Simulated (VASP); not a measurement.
# C (Graphite) with r2SCAN + rVV10: from relaxation to properties, part 5 of 6

How well does r2SCAN + rVV10 reproduce what experiment finds for C (Graphite)? The cell is relaxed first, and properties follow on it. Left out of this account: 1 further run (core levels: core levels are not valid at this level). The start is a cell from a database of measured crystal structures.

VASP 6.6.1; r2SCAN with rVV10; plane waves and PAW (C).

So far. Step 4 (Bands along the symmetry lines (r2SCAN + rVV10)): There is no gap at this level; the bands overlap by 0.04 eV. Step 5 (Total and projected DOS (r2SCAN + rVV10)): The finer mesh and the other smearing move the Fermi level by +0.29 eV from the 10×10×4 run, one measure of the sampling error in the zero of the bands above. Of the states within 0.3 eV of the Fermi level, the largest shares in the PAW spheres are C p 51 %. The relaxed cell has a = 2.457, c = 6.695 Å (conventional setting).

The database entry behind the starting cell differs from later determinations by our own check (0.1 to 0.3 % short, probably kX units), so it need not match the best structure at ambient conditions.

### 6. Vibrations at Γ (r2SCAN + rVV10)

Zone-centre modes test whether the atoms sit at a minimum within this cell. IBRION = 6 takes the force constants from differences of forces between displaced cells, so the forces must be tight.

The input, INCAR:

```
SYSTEM = C
PREC = Accurate
ENCUT = 520
EDIFF = 1E-08
NELM = 100
ISMEAR = 0
SIGMA = 0.05
LREAL = .FALSE.
ALGO = Normal
METAGGA = R2SCAN
LUSE_VDW = .TRUE.
IVDW_NL = 2
BPARAM = 11.95
CPARAM = 0.0093
LASPH = .TRUE.
NBANDS = 14
LORBIT = 11
LWAVE = .FALSE.
LCHARG = .FALSE.
KPAR = 4
IBRION = 6
NFREE = 2
POTIM = 0.015
ISIF = 2
NSW = 1
```

The input, POSCAR:

```
C
1.0
    2.4572707737      0.0000000000      0.0000000000
   -1.2286353869      2.1280589140      0.0000000000
    0.0000000000      0.0000000000      6.6954573819
C
4
Direct
    0.0000000000      0.0000000000      0.7500000000
    0.0000000000      0.0000000000      0.2500000000
    0.3333333333      0.6666666667      0.7500000000
    0.6666666667      0.3333333333      0.2500000000
```

The input, KPOINTS:

```
Automatic mesh
0
Gamma
20 20 7
0 0 0
```

The projector-augmented-wave data sets are C (PBE family, release 64).

Run with:

```bash
mpirun -np 4 vasp_std
```

The log of the run:

```text
[... set-up lines as in an earlier step ...]
 entering main loop
       N       E                     dE             d eps       ncg     rms          rms(c)
Total rVV10 correction in eV:      0.2384364    16.1851679
Total rVV10 correction in eV:      0.2384364    16.1851679
Total rVV10 correction in eV:      0.2384364    16.1851679
Total rVV10 correction in eV:      0.2384364    16.1851679
DAV:   1     0.353091068877E+02    0.35309E+02   -0.83075E+03  4936   0.108E+03
DAV:   2    -0.419673815713E+02   -0.77276E+02   -0.70196E+02  6684   0.211E+02
DAV:   3    -0.451343479080E+02   -0.31670E+01   -0.31464E+01  6518   0.410E+01
DAV:   4    -0.451649822520E+02   -0.30634E-01   -0.30624E-01  5976   0.472E+00
DAV:   5    -0.451655443523E+02   -0.56210E-03   -0.56191E-03  6650   0.615E-01    0.826E+00
Total rVV10 correction in eV:      0.2646769    16.1851674
Total rVV10 correction in eV:      0.2646769    16.1851674
Total rVV10 correction in eV:      0.2646769    16.1851674
Total rVV10 correction in eV:      0.2646769    16.1851674
DAV:   6    -0.398689101047E+02    0.52966E+01   -0.10778E+00  5456   0.736E+00    0.585E+00
Total rVV10 correction in eV:      0.3027641    16.1851674
Total rVV10 correction in eV:      0.3027641    16.1851674
Total rVV10 correction in eV:      0.3027641    16.1851674
Total rVV10 correction in eV:      0.3027641    16.1851674
DAV:   7    -0.394233026288E+02    0.44561E+00   -0.12283E+00  5570   0.749E+00    0.185E+00
Total rVV10 correction in eV:      0.3074177    16.1851674
Total rVV10 correction in eV:      0.3074177    16.1851674
Total rVV10 correction in eV:      0.3074177    16.1851674
Total rVV10 correction in eV:      0.3074177    16.1851674
DAV:   8    -0.394304920649E+02   -0.71894E-02   -0.37366E-02  6302   0.133E+00    0.666E-01
Total rVV10 correction in eV:      0.3112466    16.1851674
Total rVV10 correction in eV:      0.3112466    16.1851674
Total rVV10 correction in eV:      0.3112466    16.1851674
Total rVV10 correction in eV:      0.3112466    16.1851674
DAV:   9    -0.394321743553E+02   -0.16823E-02   -0.12471E-03  5570   0.320E-01    0.320E-02
Total rVV10 correction in eV:      0.3116639    16.1851674
Total rVV10 correction in eV:      0.3116639    16.1851674
Total rVV10 correction in eV:      0.3116639    16.1851674
Total rVV10 correction in eV:      0.3116639    16.1851674
DAV:  10    -0.394322077604E+02   -0.33405E-04   -0.24470E-05  6512   0.440E-02    0.287E-02
Total rVV10 correction in eV:      0.3118914    16.1851674
Total rVV10 correction in eV:      0.3118914    16.1851674
Total rVV10 correction in eV:      0.3118914    16.1851674
Total rVV10 correction in eV:      0.3118914    16.1851674
DAV:  11    -0.394322160466E+02   -0.82862E-05   -0.34555E-06  5642   0.175E-02    0.286E-03
Total rVV10 correction in eV:      0.3119256    16.1851674
Total rVV10 correction in eV:      0.3119256    16.1851674
Total rVV10 correction in eV:      0.3119256    16.1851674
Total rVV10 correction in eV:      0.3119256    16.1851674
DAV:  12    -0.394322163468E+02   -0.30019E-06   -0.19528E-07  6624   0.355E-03    0.643E-04
Total rVV10 correction in eV:      0.3119273    16.1851674
Total rVV10 correction in eV:      0.3119273    16.1851674
Total rVV10 correction in eV:      0.3119273    16.1851674
Total rVV10 correction in eV:      0.3119273    16.1851674
DAV:  13    -0.394322163247E+02    0.22121E-07   -0.68390E-09  4348   0.724E-04    0.555E-04
Total rVV10 correction in eV:      0.3119271    16.1851674
Total rVV10 correction in eV:      0.3119271    16.1851674
Total rVV10 correction in eV:      0.3119271    16.1851674
Total rVV10 correction in eV:      0.3119271    16.1851674
DAV:  14    -0.394322162158E+02    0.10891E-06   -0.39794E-09  4576   0.646E-04    0.540E-05
Total rVV10 correction in eV:      0.3119265    16.1851674
Total rVV10 correction in eV:      0.3119265    16.1851674
Total rVV10 correction in eV:      0.3119265    16.1851674
Total rVV10 correction in eV:      0.3119265    16.1851674
DAV:  15    -0.394322162160E+02   -0.24215E-09   -0.30012E-10  3718   0.164E-04
Total rVV10 correction in eV:      0.3119262    16.1851674
Total rVV10 correction in eV:      0.3119262    16.1851674
Total rVV10 correction in eV:      0.3119262    16.1851674
Total rVV10 correction in eV:      0.3119262    16.1851674
Total rVV10 correction in eV:      0.3119263    16.1851674
Total rVV10 correction in eV:      0.3119263    16.1851674
Total rVV10 correction in eV:      0.3119263    16.1851674
Total rVV10 correction in eV:      0.3119263    16.1851674
   1 F= -.39432216E+02 E0= -.39432216E+02  d E =-.191514E-19
 Found     4 degrees of freedom:
 Finite differences POTIM= 0.01500 DOF=   4
 bond charge predicted
       N       E                     dE             d eps       ncg     rms          rms(c)
Total rVV10 correction in eV:      0.3119284    16.1851674
Total rVV10 correction in eV:      0.3119284    16.1851674
Total rVV10 correction in eV:      0.3119284    16.1851674
Total rVV10 correction in eV:      0.3119284    16.1851674
DAV:   1    -0.394252857476E+02    0.69305E-02   -0.49585E-01 25834   0.591E+00    0.155E-01
Total rVV10 correction in eV:      0.3119304    16.1851674
Total rVV10 correction in eV:      0.3119304    16.1851674
Total rVV10 correction in eV:      0.3119304    16.1851674
Total rVV10 correction in eV:      0.3119304    16.1851674
DAV:   2    -0.394259710509E+02   -0.68530E-03   -0.52772E-03 27628   0.576E-01    0.102E-01
Total rVV10 correction in eV:      0.3119383    16.1851674
Total rVV10 correction in eV:      0.3119383    16.1851674
Total rVV10 correction in eV:      0.3119383    16.1851674
Total rVV10 correction in eV:      0.3119383    16.1851674
DAV:   3    -0.394258460054E+02    0.12505E-03   -0.38507E-04 28492   0.170E-01    0.179E-02
Total rVV10 correction in eV:      0.3119381    16.1851674
Total rVV10 correction in eV:      0.3119381    16.1851674
Total rVV10 correction in eV:      0.3119381    16.1851674
Total rVV10 correction in eV:      0.3119381    16.1851674
DAV:   4    -0.394258512120E+02   -0.52066E-05   -0.34427E-05 27664   0.437E-02    0.981E-03
Total rVV10 correction in eV:      0.3119378    16.1851674
Total rVV10 correction in eV:      0.3119378    16.1851674
Total rVV10 correction in eV:      0.3119378    16.1851674
Total rVV10 correction in eV:      0.3119378    16.1851674
DAV:   5    -0.394258516102E+02   -0.39819E-06   -0.10016E-06 28666   0.972E-03    0.597E-04
Total rVV10 correction in eV:      0.3119380    16.1851674
Total rVV10 correction in eV:      0.3119380    16.1851674
Total rVV10 correction in eV:      0.3119380    16.1851674
Total rVV10 correction in eV:      0.3119380    16.1851674
DAV:   6    -0.394258516210E+02   -0.10858E-07   -0.64392E-08 28168   0.195E-03    0.197E-04
Total rVV10 correction in eV:      0.3119380    16.1851674
Total rVV10 correction in eV:      0.3119380    16.1851674
Total rVV10 correction in eV:      0.3119380    16.1851674
Total rVV10 correction in eV:      0.3119380    16.1851674
DAV:   7    -0.394258516221E+02   -0.10514E-08   -0.12320E-09 17456   0.351E-04
Total rVV10 correction in eV:      0.3119381    16.1851674
Total rVV10 correction in eV:      0.3119381    16.1851674
Total rVV10 correction in eV:      0.3119381    16.1851674
Total rVV10 correction in eV:      0.3119381    16.1851674
Total rVV10 correction in eV:      0.3119381    16.1851674
Total rVV10 correction in eV:      0.3119381    16.1851674
Total rVV10 correction in eV:      0.3119381    16.1851674
Total rVV10 correction in eV:      0.3119381    16.1851674
   2 F= -.39425852E+02 E0= -.39425852E+02  d E =-.125289E-15
[...]
3 F= -.39425852E+02 E0= -.39425852E+02  d E =-.124837E-15
[...]
4 F= -.39430272E+02 E0= -.39430272E+02  d E =-.158572E-19
[...]
5 F= -.39430272E+02 E0= -.39430272E+02  d E =-.158547E-19
[...]
6 F= -.39425857E+02 E0= -.39425857E+02  d E =-.171510E-16
[...]
7 F= -.39425857E+02 E0= -.39425857E+02  d E =-.170201E-16
[...]
8 F= -.39430268E+02 E0= -.39430268E+02  d E =-.143708E-19
 Finite differences progress:
  Degree of freedom:   4/  4
  Displacement:        1/  2
  Total:               7/  8
 bond charge predicted
       N       E                     dE             d eps       ncg     rms          rms(c)
Total rVV10 correction in eV:      0.3119326    16.1851674
Total rVV10 correction in eV:      0.3119326    16.1851674
Total rVV10 correction in eV:      0.3119326    16.1851674
Total rVV10 correction in eV:      0.3119326    16.1851674
DAV:   1    -0.394268983194E+02    0.33702E-02   -0.15543E+00  7784   0.982E+00    0.253E-01
Total rVV10 correction in eV:      0.3119133    16.1851674
Total rVV10 correction in eV:      0.3119133    16.1851674
Total rVV10 correction in eV:      0.3119133    16.1851674
Total rVV10 correction in eV:      0.3119133    16.1851674
DAV:   2    -0.394303338404E+02   -0.34355E-02   -0.10906E-02  9022   0.101E+00    0.154E-01
Total rVV10 correction in eV:      0.3119147    16.1851674
Total rVV10 correction in eV:      0.3119147    16.1851674
Total rVV10 correction in eV:      0.3119147    16.1851674
Total rVV10 correction in eV:      0.3119147    16.1851674
DAV:   3    -0.394302497909E+02    0.84050E-04   -0.89171E-04  9730   0.303E-01    0.296E-02
Total rVV10 correction in eV:      0.3119121    16.1851674
Total rVV10 correction in eV:      0.3119121    16.1851674
Total rVV10 correction in eV:      0.3119121    16.1851674
Total rVV10 correction in eV:      0.3119121    16.1851674
DAV:   4    -0.394302630434E+02   -0.13253E-04   -0.21454E-04  9008   0.112E-01    0.158E-02
Total rVV10 correction in eV:      0.3119103    16.1851674
Total rVV10 correction in eV:      0.3119103    16.1851674
Total rVV10 correction in eV:      0.3119103    16.1851674
Total rVV10 correction in eV:      0.3119103    16.1851674
DAV:   5    -0.394302680327E+02   -0.49892E-05   -0.61775E-06  9550   0.246E-02    0.466E-03
Total rVV10 correction in eV:      0.3119089    16.1851674
Total rVV10 correction in eV:      0.3119089    16.1851674
Total rVV10 correction in eV:      0.3119089    16.1851674
Total rVV10 correction in eV:      0.3119089    16.1851674
DAV:   6    -0.394302684766E+02   -0.44390E-06   -0.66038E-07  9362   0.827E-03    0.121E-03
Total rVV10 correction in eV:      0.3119083    16.1851674
Total rVV10 correction in eV:      0.3119083    16.1851674
Total rVV10 correction in eV:      0.3119083    16.1851674
Total rVV10 correction in eV:      0.3119083    16.1851674
DAV:   7    -0.394302684891E+02   -0.12561E-07   -0.55592E-08  9230   0.208E-03    0.331E-04
Total rVV10 correction in eV:      0.3119081    16.1851674
Total rVV10 correction in eV:      0.3119081    16.1851674
Total rVV10 correction in eV:      0.3119081    16.1851674
Total rVV10 correction in eV:      0.3119081    16.1851674
DAV:   8    -0.394302684908E+02   -0.16887E-08   -0.74866E-09  6376   0.767E-04
Total rVV10 correction in eV:      0.3119080    16.1851674
Total rVV10 correction in eV:      0.3119080    16.1851674
Total rVV10 correction in eV:      0.3119080    16.1851674
Total rVV10 correction in eV:      0.3119080    16.1851674
Total rVV10 correction in eV:      0.3119081    16.1851674
Total rVV10 correction in eV:      0.3119081    16.1851674
Total rVV10 correction in eV:      0.3119081    16.1851674
Total rVV10 correction in eV:      0.3119081    16.1851674
   9 F= -.39430268E+02 E0= -.39430268E+02  d E =-.143699E-19
 Finite differences progress:
  Degree of freedom:   4/  4
  Displacement:        2/  2
  Total:               8/  8
```

It took 16 min on 4 MPI ranks of Intel Xeon Platinum 8488C (Sapphire Rapids), shared host; peak memory 2.5 GiB; 64 min of CPU time.

(Part 5 of 6 ends here.)

[Lines on the potential files, build, host, timing and source positions are cut from VASP's logs without a mark.]

[Logs are printed without paths, hosts, clocks, repeated set-up lines and the standing remarks that a program may print on its own settings, such as how far it seeks lower states.]

[Hosts, paths, dates, database ids (printed as entryN), source tags and the programs' standing remarks are cut or masked in the printed files.]

[A measured line is paired with the nearest computed mode of its activity, which favours agreement.]

[In band tables of VASP the shares of atoms and orbitals are scaled to a sum of 1 inside the atoms' spheres.]
